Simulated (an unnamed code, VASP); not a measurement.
# Cross-check of Ti16O33 (start site: O_i (4-fold void)) between VASP and the unnamed code, part 3 of 3

One calculation is typed for both programs; each brings its own data sets. How far apart do they land? The cell is taken from a series of runs on this material, whose earlier steps may have relaxed, scaled, displaced or heated it; both programs get it as it stands.

VASP 6.6.1 and the unnamed code.

So far. Step 6 (VASP: single point, PBEsol, pair 2): The run ends at a pressure of 0.71 GPa, with forces up to 0.066 eV/Å.

## Step 9: VASP: single point, PBEsol, pair 3

Level of this step: PBEsol, spin-polarised from a ferromagnetic start; plane waves and PAW (Ti_sv, O) (VASP).

The same cell, functional and mesh now go to VASP, with its own data sets.

INCAR

```
SYSTEM = Ti16O33
PREC = Accurate
ENCUT = 520
EDIFF = 1E-06
NELM = 200
ISMEAR = 0
SIGMA = 0.01
LREAL = Auto
ALGO = Normal
GGA = PS
NELECT = 392
NBANDS = 232
ISPIN = 2
MAGMOM = 0.06 0.01 0.04 0.06 0.06 0.02 0.04 0.06 0.08 0 0.05 0.05 0.08 0.01 0.04 0.05 0.02 -0 0 -0 -0 0 -0 -0 0.42 -0 0 -0 -0 0 -0 -0 -0 -0 -0 -0 -0 0 -0 -0 0 -0 0 -0 -0 0 -0 -0 0.42
LASPH = .TRUE.
LMAXMIX = 4
LORBIT = 11
LWAVE = .FALSE.
LCHARG = .FALSE.
ISIF = 2
ISYM = 0
NUPDOWN = 2
GGA_COMPAT = .FALSE.
NCORE = 2
```

POSCAR

```
Ti16O33
1.0
    7.5375837403      0.0000000000      0.0000000000
    0.0000000000      7.5375837403      0.0000000000
    0.0000000000      0.0000000000      9.5583092196
Ti O
16 33
Direct
    0.0011981748      0.0068826034      0.9990525037
    0.2537830206      0.2560937478      0.5013121814
    0.0024584272      0.2542889191      0.2481753390
    0.2555252137      0.0052255617      0.7495139454
    0.0011335837      0.5085623990      0.9994234437
    0.2353265151      0.7558703005      0.4977319916
    0.0024511509      0.7543604102      0.2552402186
    0.2553127903      0.5059299330      0.7499493236
    0.5007028417      0.0043142381      0.0018555433
    0.7488937068      0.2563910428      0.5014162752
    0.5025192887      0.2533199574      0.2491110781
    0.7542066563      0.0055564445      0.7502415221
    0.5010102743      0.5102572893      0.0019705805
    0.7671480156      0.7565478636      0.4976243190
    0.5023975049      0.7532690782      0.2584685783
    0.7540818734      0.5058055346      0.7501846966
    0.0022104216      0.2557431984      0.4615699541
    0.2530426528      0.0040657172      0.9574512696
    0.0026416999      0.0089623471      0.2017740689
    0.2523044035      0.2556161545      0.7099005247
    0.0027389531      0.2556664674      0.0401963853
    0.2769086538      0.0085306553      0.5458054511
    0.0026084591      0.0105684076      0.7900575383
    0.2508594097      0.2563404265      0.2935591897
    0.0019674724      0.6296585759      0.4491717480
    0.2530049778      0.5060649084      0.9574071840
    0.0026931965      0.5028632867      0.2017107598
    0.2336318505      0.7554318813      0.7035700680
    0.0034322434      0.7557446623      0.0448889525
    0.2761693210      0.5025593769      0.5454230004
    0.0024699380      0.5003129641      0.7901854402
    0.2520777624      0.7563788764      0.2919424346
    0.5021981664      0.2555806155      0.4536544149
    0.7525034811      0.0030208353      0.9573751212
    0.5029641247      0.0052761462      0.2095300158
    0.7513783902      0.2555609982      0.7102714109
    0.5034894134      0.2553229475      0.0428225260
    0.7285955272      0.0088457301      0.5460552707
    0.5025372085      0.9956854753      0.7941621875
    0.7538310210      0.2561550025      0.2937423536
    0.5030067376      0.7554000981      0.4577951326
    0.7523387528      0.5069338598      0.9575033791
    0.5024933805      0.5058226556      0.2095608472
    0.7703379578      0.7556129334      0.7034658698
    0.5028850095      0.7555105519      0.0445677703
    0.7280218761      0.5026335961      0.5463923474
    0.5025098800      0.5146782294      0.7941328567
    0.7530767418      0.7565954452      0.2915115252
    0.0025572602      0.8818181132      0.4484088622
```

KPOINTS

```
Points of the shifted mesh
1
Reciprocal
 0.2500000000  0.2500000000  0.2500000000 1
```

PAW data sets: Ti_sv and O (PBE family, release 64).

On the command line:

```sh
$ mpirun -np 8 vasp_std
```

Numbers of over 12 decimals in the logs are rounded to 6 here.

The log of the run:

```text
[... set-up lines as in an earlier step ...]
 entering main loop
       N       E                     dE             d eps       ncg     rms          rms(c)
DAV:   1     0.668934911337E+04    0.66893E+04   -0.18949E+05   928   0.199E+03
DAV:   2     0.103657681643E+04   -0.56528E+04   -0.54205E+04   928   0.633E+02
DAV:   3    -0.419724582431E+03   -0.14563E+04   -0.14096E+04  1128   0.276E+02
DAV:   4    -0.557722557559E+03   -0.13800E+03   -0.13721E+03  1264   0.941E+01
DAV:   5    -0.568951891338E+03   -0.11229E+02   -0.11203E+02  1488   0.209E+01BRMIX: very serious problems
 the old and the new charge density differ
 old charge density:   390.00000 new  392.00001
    0.936E+01
DAV:   6    -0.444564748273E+03    0.12439E+03   -0.86130E+02  1280   0.101E+02    0.369E+01
DAV:   7    -0.442792300587E+03    0.17724E+01   -0.13232E+02  1296   0.320E+01    0.230E+01
DAV:   8    -0.442834218458E+03   -0.41918E-01   -0.26874E+01  1424   0.205E+01    0.113E+01
DAV:   9    -0.442126544142E+03    0.70767E+00   -0.10227E+01  1360   0.114E+01    0.586E+00
[...]
DAV:  19    -0.442024048562E+03   -0.21441E-05   -0.98086E-06  1160   0.118E-02    0.546E-03
DAV:  20    -0.442024049730E+03   -0.11684E-05   -0.25574E-06   688   0.690E-03    0.326E-03
DAV:  21    -0.442024049867E+03   -0.13626E-06   -0.97860E-07   608   0.400E-03
   1 F= -.44202405E+03 E0= -.44202405E+03  d E =-.390976E-06  mag=     2.0000
```

OUTCAR, selected parts (step 9):

```text
  Total       25.3488452     27.4042283     23.3102108     -0.3633547      0.2467128      0.3944284
  in kB       74.7865303     80.8505135     68.7719609     -1.0720029      0.7278753      1.1636794
  external PRESSURE =      74.8030016 kB  Pullay stress =       0.0000000 kB

 POSITION                                       TOTAL-FORCE (eV/Angst)
 -----------------------------------------------------------------------------------
      0.00903      0.05188      9.54925        -0.004859     -0.005904     -0.012969
      1.91291      1.93033      4.79170        -0.015277     -0.011035     -0.008143
      0.01853      1.91672      2.37214        -0.003370      0.001826      0.012382
      1.92604      0.03939      7.16409        -0.009864     -0.004556     -0.002868
      0.00854      3.83333      9.55280        -0.000594     -0.005322     -0.027818
      1.77379      5.69744      4.75748         0.018376     -0.003471      0.006111
      0.01848      5.68605      2.43966        -0.001348      0.015134     -0.026659
      1.92444      3.81349      7.16825        -0.018519     -0.010295      0.008430
      3.77409      0.03252      0.01774         0.008373      0.014215      0.008121
      5.64485      1.93257      4.79269         0.020966      0.002128      0.005163
      3.78778      1.90942      2.38108         0.002708      0.014732     -0.012700
      5.68490      0.04188      7.17104        -0.011202     -0.014115      0.004759
      3.77641      3.84611      0.01884        -0.005350     -0.014638      0.000657
      5.78244      5.70254      4.75645        -0.013908     -0.002978      0.012717
[...]
-----------------------------------------------------------------------------------
    total drift:                                0.037218      0.038626      0.003241

  FREE ENERGIE OF THE ION-ELECTRON SYSTEM (eV)
  ---------------------------------------------------
  free  energy   TOTEN  =      -442.0240498666 eV

  energy  without entropy=     -442.0240494757  energy(sigma->0) =     -442.02404967

 magnetization (x)
# of ion       s       p       d       tot
------------------------------------------
    1        0.001   0.001   0.078   0.079
    2        0.000  -0.000   0.007   0.007
    3        0.000   0.000   0.056   0.057
    4        0.001   0.001   0.078   0.079
    5        0.001   0.001   0.079   0.080
    6       -0.001  -0.000   0.021   0.020
    7       -0.000  -0.000   0.051   0.051
    8        0.001   0.001   0.076   0.078
    9        0.001   0.001   0.102   0.104
   10       -0.000  -0.000   0.005   0.005
   11        0.001   0.001   0.064   0.065
   12        0.001   0.001   0.071   0.072
   13        0.001   0.001   0.101   0.103
[...]
--------------------------------------------------
tot          0.013   0.785   0.930   1.728

[... 2 parts as in an earlier step ...]

[... 1 further part left out ...]
[key lines of the parts left out:]
E-fermi :   3.5219
```

The run ends at a pressure of 7.48 GPa, with forces up to 0.067 eV/Å.

## Step 10: Comparison

Compared:

```
                             quantity  unnamed  VASP  difference
total moment, fixed by the input (μB)    2.00  2.00        0.00
                   moment on O25 (μB)    0.42  0.41       +0.01
                   moment on O49 (μB)    0.42  0.41       +0.01
                   moment on Ti9 (μB)    0.08  0.10       -0.03
                  moment on Ti13 (μB)    0.08  0.10       -0.03
                   moment on Ti5 (μB)    0.06  0.08       -0.02
                   moment on Ti4 (μB)    0.06  0.08       -0.02
                   moment on Ti1 (μB)    0.06  0.08       -0.02
                   moment on Ti8 (μB)    0.06  0.08       -0.02
```

The largest component of a force difference here is 68 meV/Å. The cell carries a charge of -2 e against a uniform background, so its pressure also hangs on how the neutralising background is counted, and in a defect's cell a gap may be the spacing between its levels.

## Step 11: Summary of results

```yaml
r_m_s_force_difference_single_point_pbesol_pair_1: 52 meV/Å
r_m_s_force_difference_single_point_pbesol_pair_2: 14 meV/Å
r_m_s_force_difference_single_point_pbesol_pair_3: 14 meV/Å
```

In words: The r.m.s. force difference is 52 meV/Å (single point, PBEsol, pair 1), beyond the 12 meV/Å picked in this series as the mark of a large difference. What causes the difference of the single point, PBEsol, pair 1 pair stays open here. What causes the difference of the single point, PBEsol, pair 2 pair stays open here. What causes the difference of the single point, PBEsol, pair 3 pair stays open here. 5 further pairs of this series are not shown here. Such differences can come from data sets, numerical settings and the points named under the comparisons, not from the functional's error against experiment.

[Lines on the potential files, build, host, timing and source positions are cut from VASP's logs without a mark.]

[Logs are printed without paths, hosts, clocks, repeated set-up lines and the standing remarks that a program may print on its own settings, such as how far it seeks lower states.]

[Hosts, paths, dates, database ids (printed as entryN), source tags and the programs' standing remarks are cut or masked in the printed files.]

[VASP runs that did not converge can be left out without a line of their own.]
